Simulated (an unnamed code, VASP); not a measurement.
## Cross-check of Sn24O48F (start site: F_i (void)) between VASP and the unnamed code

One calculation is typed for both programs; each brings its own data sets. How far apart do they land? The cell is taken from a series of runs on this material, whose earlier steps may have relaxed, scaled, displaced or heated it; both programs get it as it stands.

Main program and level: unnamed code; plane waves, with VASP 6.6.1 beside it; r2SCAN.

## (1) Starting point

The cell holds 73 atoms: 24 Sn, 48 O and 1 F. Its edges and angles: a = 9.516 Å, b = 9.516 Å, c = 9.602 Å, α = 90.0°, β = 90.0°, γ = 90.0°. It derives from SnO2 (SnO2 (P4_2/mnm)). Nearest the centre at fractional (0.000, 0.250, 0.750): F73 at 0.21 Å, O60 at 2.18 Å, O33 at 2.28 Å, O58 at 2.36 Å, Sn5 at 2.38 Å, Sn6 at 2.40 Å, O35 at 2.44 Å, Sn17 at 2.48 Å. The cell carries charge −1.

Coordinates:

```
Sn O F
1.0
     9.51550    0.00000    0.00000
     0.00000    9.51550    0.00000
     0.00000    0.00000    9.60204
Sn O F
24 48 1
Direct
  0.24860 0.24863 0.16264
  0.99442 0.99729 0.00189
  0.25435 0.24699 0.49605
  0.99730 0.00145 0.33544
  0.23854 0.24841 0.82602
  0.00124 0.01012 0.67122
  0.25051 0.75479 0.16724
  0.00141 0.50488 0.00129
  0.24665 0.75280 0.50042
  0.00217 0.49879 0.33547
  0.24788 0.75067 0.83311
  0.99951 0.49788 0.67011
  0.75067 0.25344 0.16476
  0.49951 0.00335 0.99816
  0.74621 0.25356 0.49859
  0.50502 0.99858 0.33122
  0.75267 0.24774 0.83088
  0.49633 0.00296 0.66552
  0.74708 0.74553 0.16733
  0.49706 0.49749 0.99802
  0.75211 0.75028 0.50147
  0.49555 0.50261 0.33223
  0.74979 0.75321 0.83290
  0.49898 0.50004 0.66658
  0.09720 0.40382 0.16678
  0.40209 0.09586 0.16671
  0.14662 0.15371 0.99741
  0.34568 0.34301 0.99716
  0.09506 0.39734 0.50345
  0.41598 0.10326 0.49222
  0.15246 0.15286 0.33063
  0.34388 0.34904 0.32917
  0.12199 0.43609 0.83925
  0.40432 0.10149 0.83413
  0.19461 0.11629 0.65211
  0.34350 0.34861 0.66428
  0.09628 0.90610 0.16899
  0.40109 0.59862 0.16454
  0.14858 0.66331 0.00397
  0.34696 0.84951 0.99906
  0.08984 0.90104 0.49935
  0.39996 0.59870 0.50008
  0.15404 0.65283 0.33274
  0.34739 0.84889 0.33437
  0.09685 0.90700 0.83511
  0.40179 0.59879 0.83292
  0.14897 0.65776 0.66536
  0.34773 0.84660 0.66612
  0.59686 0.40591 0.16667
  0.90078 0.09769 0.16796
  0.64889 0.15941 0.00152
  0.85250 0.34502 0.99631
  0.58932 0.40196 0.49631
  0.90480 0.10424 0.50298
  0.65674 0.15275 0.33040
  0.84640 0.34894 0.33274
  0.59429 0.40078 0.83318
  0.86726 0.06192 0.84197
  0.65211 0.15380 0.66434
  0.82392 0.36782 0.66278
  0.59723 0.90225 0.16373
  0.90091 0.59371 0.16964
  0.65020 0.65178 0.99868
  0.84979 0.83687 0.00510
  0.59779 0.90223 0.50062
  0.90601 0.59777 0.49983
  0.65099 0.65305 0.33526
  0.84381 0.84830 0.33245
  0.59475 0.90345 0.83236
  0.90063 0.59753 0.83472
  0.65185 0.65344 0.66658
  0.85048 0.84585 0.66542
  0.01447 0.23372 0.75574
```

## (2) the unnamed code: single point, r2SCAN

The unnamed code runs on its PAW soft_1 files.

A single point takes one fixed geometry, so differences don't come from the geometry; what else differs is listed under the comparison.

input.yaml reads:

```yaml
crystal:
  checkpoint: "../qm1.relax.run"
  host: checkpoint
total_charge: -1
basis:
  ecutwfc: 500
  xc_grid: 2
hamiltonian:
  xc: r2scan
  pseudopotentials: { kind: paw, paw: { folder: soft_1 } }
kpoints:
  mp_grid: { grid: [2, 2, 2], shift: [0.5, 0.5, 0.5] }
scf:
  occupations: { method: fermi_dirac, width: 0.01 }
  max_iter: 60
output:
  forces: true
  eigenvalues: true
  charged_corrections:
    epsilon: [4.6, 4.6, 4.91]
    static_epsilon: [13.48, 13.48, 10.42]
    defect_position: [0.0, 0.25, 0.75]
  eigenstates: { localisation: true }
  populations: true
  band_densities: [{ bands: [v1, v1] }, { bands: [c1, c1] }]
  write_density: true
  write_potential: true
  volumetric_format: npy
checkpoint:
  read: "../qm1.relax.run"
  write: "../qm1.point.run"
  compress: false
  write_wavefunctions: false
  write_every: 100000
```

Launch:

```sh
> dft run input.yaml --threads 4 --pin off --max-ram 15073MiB --backend cpu --events-out ev --progress --plain --runs-dir out
```

Numbers of over 12 decimals in the logs are rounded to 6 here.

The log of the run:

```text
crystal.checkpoint: the structure is that of <dir>, a `relax` run, at its step 9: its result, under r2scan at a charge of -1 e; 73 atoms read, 0 with a starting moment; crystal.structure_sha256 for this input is
Engine: dft, x86_64-unknown-linux-gnu
Pseudopotentials: kind: paw
Pseudopotential: Sn, paw, valence charge 14, recommended cutoff 500 eV (meta_gga), soft_1/Sn.paw
Pseudopotential: O, paw, valence charge 6, recommended cutoff 500 eV (meta_gga), soft_1/O.paw
Pseudopotential: F, paw, valence charge 7, recommended cutoff 500 eV (meta_gga), soft_1/F.paw
Functional definition: r2SCAN
  parameter k0 = 0.174
  parameter k1 = 0.065
  parameter a1 = 4.9479
  exchange = r2scan_x(k0 = k0, k1 = k1, a1 = a1)
  correlation = r2scan_c
Crystal: 73 atoms, lattice volume = 869.415 Å³
Basis set: ecut = 500 eV, 22119 PW (Γ), exchange–correlation on 144×144×144 points (8 copies of the dense FFT grid, shifted against one another)
Bands: 389, of which v1, the nominal top of the filled ones, is band 316 counted from 1 (315 counted from 0)
Symmetry: 1 space group operations
Space group: P1 (ITA 1), of the structure as read, at distance tolerance 9.5e-5 Å
k-points: 4 of 8 (time reversal used)
Non-local potential: Sn, projectors of the file, l = 0: 2, l = 1: 2, l = 2: 2, l = 3: 1
Non-local potential: O, projectors of the file, l = 0: 2, l = 1: 2, l = 2: 1
Non-local potential: F, projectors of the file, l = 0: 2, l = 1: 2, l = 2: 1
PAW form: soft (Blöchl's): semilocal exchange-correlation on the pseudo side does not see the compensation charge
PAW frozen core: Sn, regenerated for the run's functional (the file was generated under x = pbe(κ = 0.804, μ = 0.219515), c = pbe(β = 0.066725))
PAW frozen core: O, regenerated for the run's functional (the file was generated under x = pbe(κ = 0.804, μ = 0.219515), c = pbe(β = 0.066725))
PAW frozen core: F, regenerated for the run's functional (the file was generated under x = pbe(κ = 0.804, μ = 0.219515), c = pbe(β = 0.066725))
PAW one-centre angular grid: Sn, 590 points (default); XC on 160 Gauss nodes
PAW one-centre angular grid: O, 302 points (default); XC on 160 Gauss nodes
PAW one-centre angular grid: F, 302 points (default); XC on 160 Gauss nodes
Initial density: read from a saved state, or passed on in memory by an earlier SCF of this step, an earlier step, the calling program or the single point that the run made first
Initial wavefunctions: pseudopotential atomic-orbital guess — the wavefunctions supplied were not used: k-point sampling differs
Functional: x = r2scan, c = r2scan; τ floored in thin density (d = 2e-4 eV/Å³)
iter 1 solved again at ethr=6.99e-8 eV; its pass at ethr=3.10e-3 eV (dr2=4.42e-4 eV) is discarded
SCF iter   1: F=—  HF=-173026.696906 eV  |F-HF|=—  |Δ(HF+E_count)|=         —  Δρ=2.87e-4  dr2=2.21e-4  dr2_τ=1.05e-5  ethr=6.99e-8  ⟨swp⟩=7.0  Hψ=11579  notcnv=0
preconditioner: auto → Resta (q_TF=auto, 2.587 Å⁻¹)  ε∞=3.3  [insulator: Δε(μ)=2.803 eV  Ē_g=20.722 eV  σ=0.010 eV  W_gap=1.00  n_scr=250 (ndim 8)  ℏωp=31.7 eV  f_vac=0.025  D(μ)=0.00/eV (n_scr^D=0)  ε∞_Penn≈3.3]
SCF iter   2: F=—  HF=-173026.696890 eV  |F-HF|=—  |Δ(HF+E_count)|=   1.63e-5  Δρ=1.50e-4  dr2=5.06e-5  dr2_τ=4.64e-6  ethr=3.50e-8  ⟨swp⟩=2.8  Hψ=2182  notcnv=0
SCF iter   3: F=—  HF=-173026.697979 eV  |F-HF|=—  |Δ(HF+E_count)|=   1.09e-3  Δρ=4.78e-5  dr2=1.30e-5  dr2_τ=2.07e-6  ethr=8.00e-9  ⟨swp⟩=3.0  Hψ=2567  notcnv=0
SCF iter   4: F=-173026.697976 eV  HF=-173026.697976 eV  |F-HF|=4.07e-8  |Δ(HF+E_count)|=   2.94e-6  Δρ=4.16e-6  dr2=8.97e-8  dr2_τ=9.31e-9  ethr=1.58e-11  ⟨swp⟩=12.2  Hψ=12631  notcnv=0
SCF 1 converged in 4 iterations: F = -173026.697976 eV  dr2 = 8.97e-8
  greatest PAW one-centre occupation: 0.995 electrons in one spin orbital (limit 2), on the Sn atom at site 43 (counted from 0), in its partial waves of l = 2
SCF converged after 4 iterations
Free energy (F): -173026.697976 eV
Harris-Foulkes:  -173026.697976 eV  (|F-HF|=4.07e-8)
Internal energy: -173026.697976 eV  (E = F + TS)
E sigma→0 (E₀):  -173026.697976 eV
Fermi energy:    10.485291 eV
--- Per-component energies (eV) ---
  E_band       = -1861.990470
  E_kinetic    = 12472.925704
  E_local      = -38329.272199  (includes V_loc(G=0)·N_el)
  E_nonlocal   = 6064.226539
  E_hartree    = 17476.258353
  E_xc         = -6241.708836
  E_vxc        = -7036.860002  (∫ρ·V_xc dr)
  E_paw        = -113730.999382  (= ΣΔE_a)
  E_vpaw       = -10427.122206  (= ΣTr[D̂ρ^β])
  E_aug_tail   = 0.015292  (compensation charges beyond the density's cutoff)
  E_vtau       = 441.578687  (kinetic-family band-sum trace: ∫τ·v_τ [+ j·A + Jᵃ·Aᵃ] dr)
  E_ewald      = -50754.226589
  E_core_change = 16.083143  (= ΣΔE_core)
  E_smearing   = -0.000000  (= −TS)
  E_closure    = -0.000000  (closes the sum)
  E_deformation_potential = -17.762029  (in the stress; not in F)
[...]
k-point 3: bands = [... 312 lower, 8.6370, 8.8616, 8.9980, 9.0812, 11.8869, 13.3867, 13.4177, 13.6198, ... 69 higher]
--- Löwdin populations: 73 sites ---
  site symbol       q [e]
     0     Sn     12.1558
     1     Sn     12.1602
     2      O      6.8682
     3      O      6.8711
     4      O      6.8609
     5      O      6.8659
     6     Sn     12.1629
     7     Sn     12.1548
     8      O      6.8620
     9      O      6.8674
    10      O      6.8692
    11      O      6.8687
    12     Sn     12.1592
    13     Sn     12.1635
    14      O      6.8428
    15      O      6.8603
    16      O      6.8429
    17      O      6.8639
    18     Sn     12.1524
    19     Sn     12.1576
    20      O      6.8701
    21      O      6.8680
    22      O      6.8672
    23      O      6.8685
[...]
65      O      6.8703
    66     Sn     12.1543
    67     Sn     12.1537
    68      O      6.8635
    69      O      6.8652
    70      O      6.8654
    71      O      6.8603
    72      F      7.5660
  spilling = 0.005061 (of n_electrons = 632.000000)
--- Band densities, each state counted as filled ---
  window                                       electrons  max residual (eV)  cut levels
  bands: [v1, v1]                               2.000000             3.5e-9           0
  bands: [c1, c1]                               2.000000             2.1e-4           0
```

Wall time 2.3 min (4 threads of Intel Xeon Platinum 8259CL at 2.50GHz (Skylake/Cascade Lake), shared host); peak memory 7.3 GiB.

## (3) VASP: single point, r2SCAN

The same cell, functional, mesh and smearing now go to VASP, with its own data sets.

Lines of VASP's logs that name or quote its potential files are left out.

INCAR reads:

```
SYSTEM = Sn24O48F
PREC = Accurate
ENCUT = 580
EDIFF = 1E-06
NELM = 120
ISMEAR = -1
SIGMA = 0.01
LREAL = Auto
ALGO = Normal
METAGGA = R2SCAN
LASPH = .TRUE.
NELECT = 632
NBANDS = 368
LORBIT = 11
LWAVE = .FALSE.
LCHARG = .FALSE.
ISIF = 2
ISYM = 0
GGA_COMPAT = .FALSE.
EFERMI = MIDGAP
LMIXTAU = .TRUE.
KPAR = 4
```

POSCAR reads:

```
Sn24O48F
1.0
    9.5155030731      0.0000000000      0.0000000000
    0.0000000000      9.5155030731      0.0000000000
    0.0000000000      0.0000000000      9.6020443945
Sn O F
24 48 1
Direct
    0.2486040332      0.2486305312      0.1626393981
    0.9944235500      0.9972857930      0.0018869525
    0.2543463911      0.2469879832      0.4960483961
    0.9973027633      0.0014521345      0.3354445278
    0.2385420607      0.2484093504      0.8260224648
    0.0012374193      0.0101210847      0.6712215501
    0.2505142289      0.7547890059      0.1672439977
    0.0014107109      0.5048769051      0.0012878504
    0.2466495661      0.7527997309      0.5004185694
    0.0021715968      0.4987936890      0.3354731458
    0.2478829814      0.7506676314      0.8331119057
    0.9995136729      0.4978822918      0.6701067098
    0.7506664905      0.2534385476      0.1647566942
    0.4995120320      0.0033450596      0.9981605806
    0.7462117369      0.2535576050      0.4985914864
    0.5050217693      0.9985842862      0.3312207071
    0.7526650824      0.2477449846      0.8308775203
    0.4963257000      0.0029569655      0.6655222806
    0.7470834698      0.7455302982      0.1673255507
    0.4970589609      0.4974898762      0.9980237469
    0.7521058273      0.7502797790      0.5014720534
    0.4955529185      0.5026149691      0.3322284179
    0.7497945622      0.7532148588      0.8328969509
    0.4989828430      0.5000441454      0.6665772867
    0.0972041795      0.4038219947      0.1667756296
    0.4020865826      0.0958595605      0.1667106592
    0.1466165211      0.1537054726      0.9974078943
    0.3456797667      0.3430063175      0.9971635583
    0.0950573817      0.3973397731      0.5034496572
    0.4159762746      0.1032640057      0.4922169337
    0.1524630123      0.1528623581      0.3306270184
    0.3438812964      0.3490357006      0.3291735662
    0.1219915802      0.4360866014      0.8392539345
    0.4043190814      0.1014928172      0.8341291654
    0.1946059355      0.1162891200      0.6521054981
    0.3434959621      0.3486139783      0.6642838167
    0.0962756023      0.9060976206      0.1689914840
    0.4010911922      0.5986240079      0.1645436721
    0.1485755721      0.6633052534      0.0039688969
    0.3469608260      0.8495078200      0.9990617455
    0.0898438096      0.9010378498      0.4993517519
    0.3999648015      0.5986965980      0.5000846245
    0.1540360578      0.6528251590      0.3327355003
    0.3473886475      0.8488893169      0.3343651050
    0.0968543009      0.9070020047      0.8351075831
    0.4017875724      0.5987916883      0.8329207935
    0.1489706153      0.6577578756      0.6653586455
    0.3477277086      0.8465997741      0.6661180257
    0.5968649069      0.4059114030      0.1666685173
    0.9007843953      0.0976871434      0.1679567027
    0.6488869877      0.1594085472      0.0015177044
    0.8524958098      0.3450248998      0.9963085032
    0.5893180029      0.4019566009      0.4963056344
    0.9048010477      0.1042397831      0.5029765539
    0.6567433054      0.1527508489      0.3304046672
    0.8463994096      0.3489398197      0.3327381800
    0.5942891683      0.4007763576      0.8331778951
    0.8672633193      0.0619194331      0.8419730779
    0.6521132547      0.1538005377      0.6643437007
    0.8239231834      0.3678176818      0.6627839863
    0.5972252001      0.9022503591      0.1637254996
    0.9009063547      0.5937121157      0.1696379603
    0.6502019635      0.6517794614      0.9986813195
    0.8497889174      0.8368676540      0.0051044743
    0.5977902147      0.9022311968      0.5006166795
    0.9060061043      0.5977732088      0.4998348373
    0.6509913428      0.6530541559      0.3352612828
    0.8438099646      0.8482970205      0.3324458011
    0.5947533045      0.9034502809      0.8323645904
    0.9006310230      0.5975346382      0.8347205184
    0.6518481241      0.6534416443      0.6665770629
    0.8504788570      0.8458454871      0.6654201311
    0.0144719601      0.2337220440      0.7557387012
```

KPOINTS reads:

```
Points of the shifted mesh
8
Reciprocal
 0.2500000000  0.2500000000  0.2500000000 1
 0.2500000000  0.2500000000  0.7500000000 1
 0.2500000000  0.7500000000  0.2500000000 1
 0.2500000000  0.7500000000  0.7500000000 1
 0.7500000000  0.2500000000  0.2500000000 1
 0.7500000000  0.2500000000  0.7500000000 1
 0.7500000000  0.7500000000  0.2500000000 1
 0.7500000000  0.7500000000  0.7500000000 1
```

Potentials, in the order of the species: Sn_d, O and F (PBE family, release 64).

Launch:

```sh
> mpirun -np 8 vasp_std
```

The log of the run:

```text
[banner, memory and clock lines left out]
running    8 mpi-ranks, on    1 nodes
[...]
|                                                                             |
|           W    W    AA    RRRRR   N    N  II  N    N   GGGG   !!!           |
|           W    W   A  A   R    R  NN   N  II  NN   N  G    G  !!!           |
|           W    W  A    A  R    R  N N  N  II  N N  N  G       !!!           |
|           W WW W  AAAAAA  RRRRR   N  N N  II  N  N N  G  GGG   !            |
|           WW  WW  A    A  R   R   N   NN  II  N   NN  G    G                |
|           W    W  A    A  R    R  N    N  II  N    N   GGGG   !!!           |
|                                                                             |
|     For optimal performance we recommend to set                             |
|       NCORE = 2 up to number-of-cores-per-socket                            |
|     NCORE specifies how many cores store one orbital (NPAR=cpu/NCORE).      |
|     This setting can greatly improve the performance of VASP for DFT.       |
[...]
DAV:   5    -0.124032714381E+04   -0.24723E+02   -0.24348E+02  7048   0.329E+01BRMIX: very serious problems
 the old and the new charge density differ
 old charge density:   631.00000 new  632.00000
BRMIX: very serious problems
 the old and the new charge density differ
 old charge density:   631.00000 new  632.00000
BRMIX: very serious problems
 the old and the new charge density differ
 old charge density:   631.00000 new  632.00000
BRMIX: very serious problems
 the old and the new charge density differ
 old charge density:   631.00000 new  632.00000
    0.543E+01
DAV:   6    -0.109471437283E+04    0.14561E+03   -0.19588E+02  8600   0.695E+01    0.240E+01
DAV:   7    -0.101500021579E+04    0.79714E+02   -0.42416E+01  8480   0.222E+01    0.118E+01
DAV:   8    -0.107575912723E+04   -0.60759E+02   -0.15449E+01  7920   0.158E+01    0.574E+00
DAV:   9    -0.100451047627E+04    0.71249E+02   -0.92917E+00  7448   0.877E+00    0.242E+00
[...]
DAV:  25    -0.101125896075E+04   -0.27964E-05   -0.15608E-06  3776   0.421E-03    0.201E-03
DAV:  26    -0.101125897222E+04   -0.11464E-04   -0.21234E-06  3840   0.564E-03    0.118E-03
DAV:  27    -0.101125897244E+04   -0.22503E-06   -0.70880E-07  3136   0.298E-03
   1 F= -.10112590E+04 E0= -.10112590E+04  d E =0.000000E+00
```

OUTCAR, selected parts (step 3):

```text
  FREE ENERGIE OF THE ION-ELECTRON SYSTEM (eV)
  ---------------------------------------------------
  free  energy   TOTEN  =     -1011.2589724406 eV

  energy  without entropy=    -1011.2589724406  energy(sigma->0) =    -1011.25897244
```

The run ends at a pressure of 3.82 GPa, with forces up to 0.083 eV/Å.

## (4) Side by side

Known differences besides the potentials themselves: VASP keeps PBE cores, the unnamed code makes them for the functional; the cutoff is 500 eV in the unnamed code and 580 eV in VASP (PREC = Accurate, projectors in real space). Total energies have different zeros and are not compared.

Both answers:

```
              quantity  unnamed  VASP  difference
gap on the k mesh (eV)   2.803  2.814      -0.011
```

The largest component of a force difference here is 61 meV/Å. A gap on the mesh is an upper bound, since the band edges may lie between its points. The cell carries a charge of -1 e against a uniform background, so its pressure also hangs on how the neutralising background is counted, and in a defect's cell a gap may be the spacing between its levels.

## (5) What came out

```json
{
  "r.m.s. force difference (single point, r2SCAN)": "19 meV/Å"
}
```

What this shows: The r.m.s. force difference is 19 meV/Å (single point, r2SCAN), beyond the 12 meV/Å picked in this series as the mark of a large difference. What causes the difference of the single point, r2SCAN pair stays open here. How closely two codes agree says nothing of how well the functional describes the real material.

[Lines on the potential files, build, host, timing and source positions are cut from VASP's logs without a mark.]

[Logs are printed without paths, hosts, clocks, repeated set-up lines and the standing remarks that a program may print on its own settings, such as how far it seeks lower states.]

[Hosts, paths, dates, database ids (printed as entryN), source tags and the programs' standing remarks are cut or masked in the printed files.]

[VASP runs that did not converge can be left out without a line of their own.]
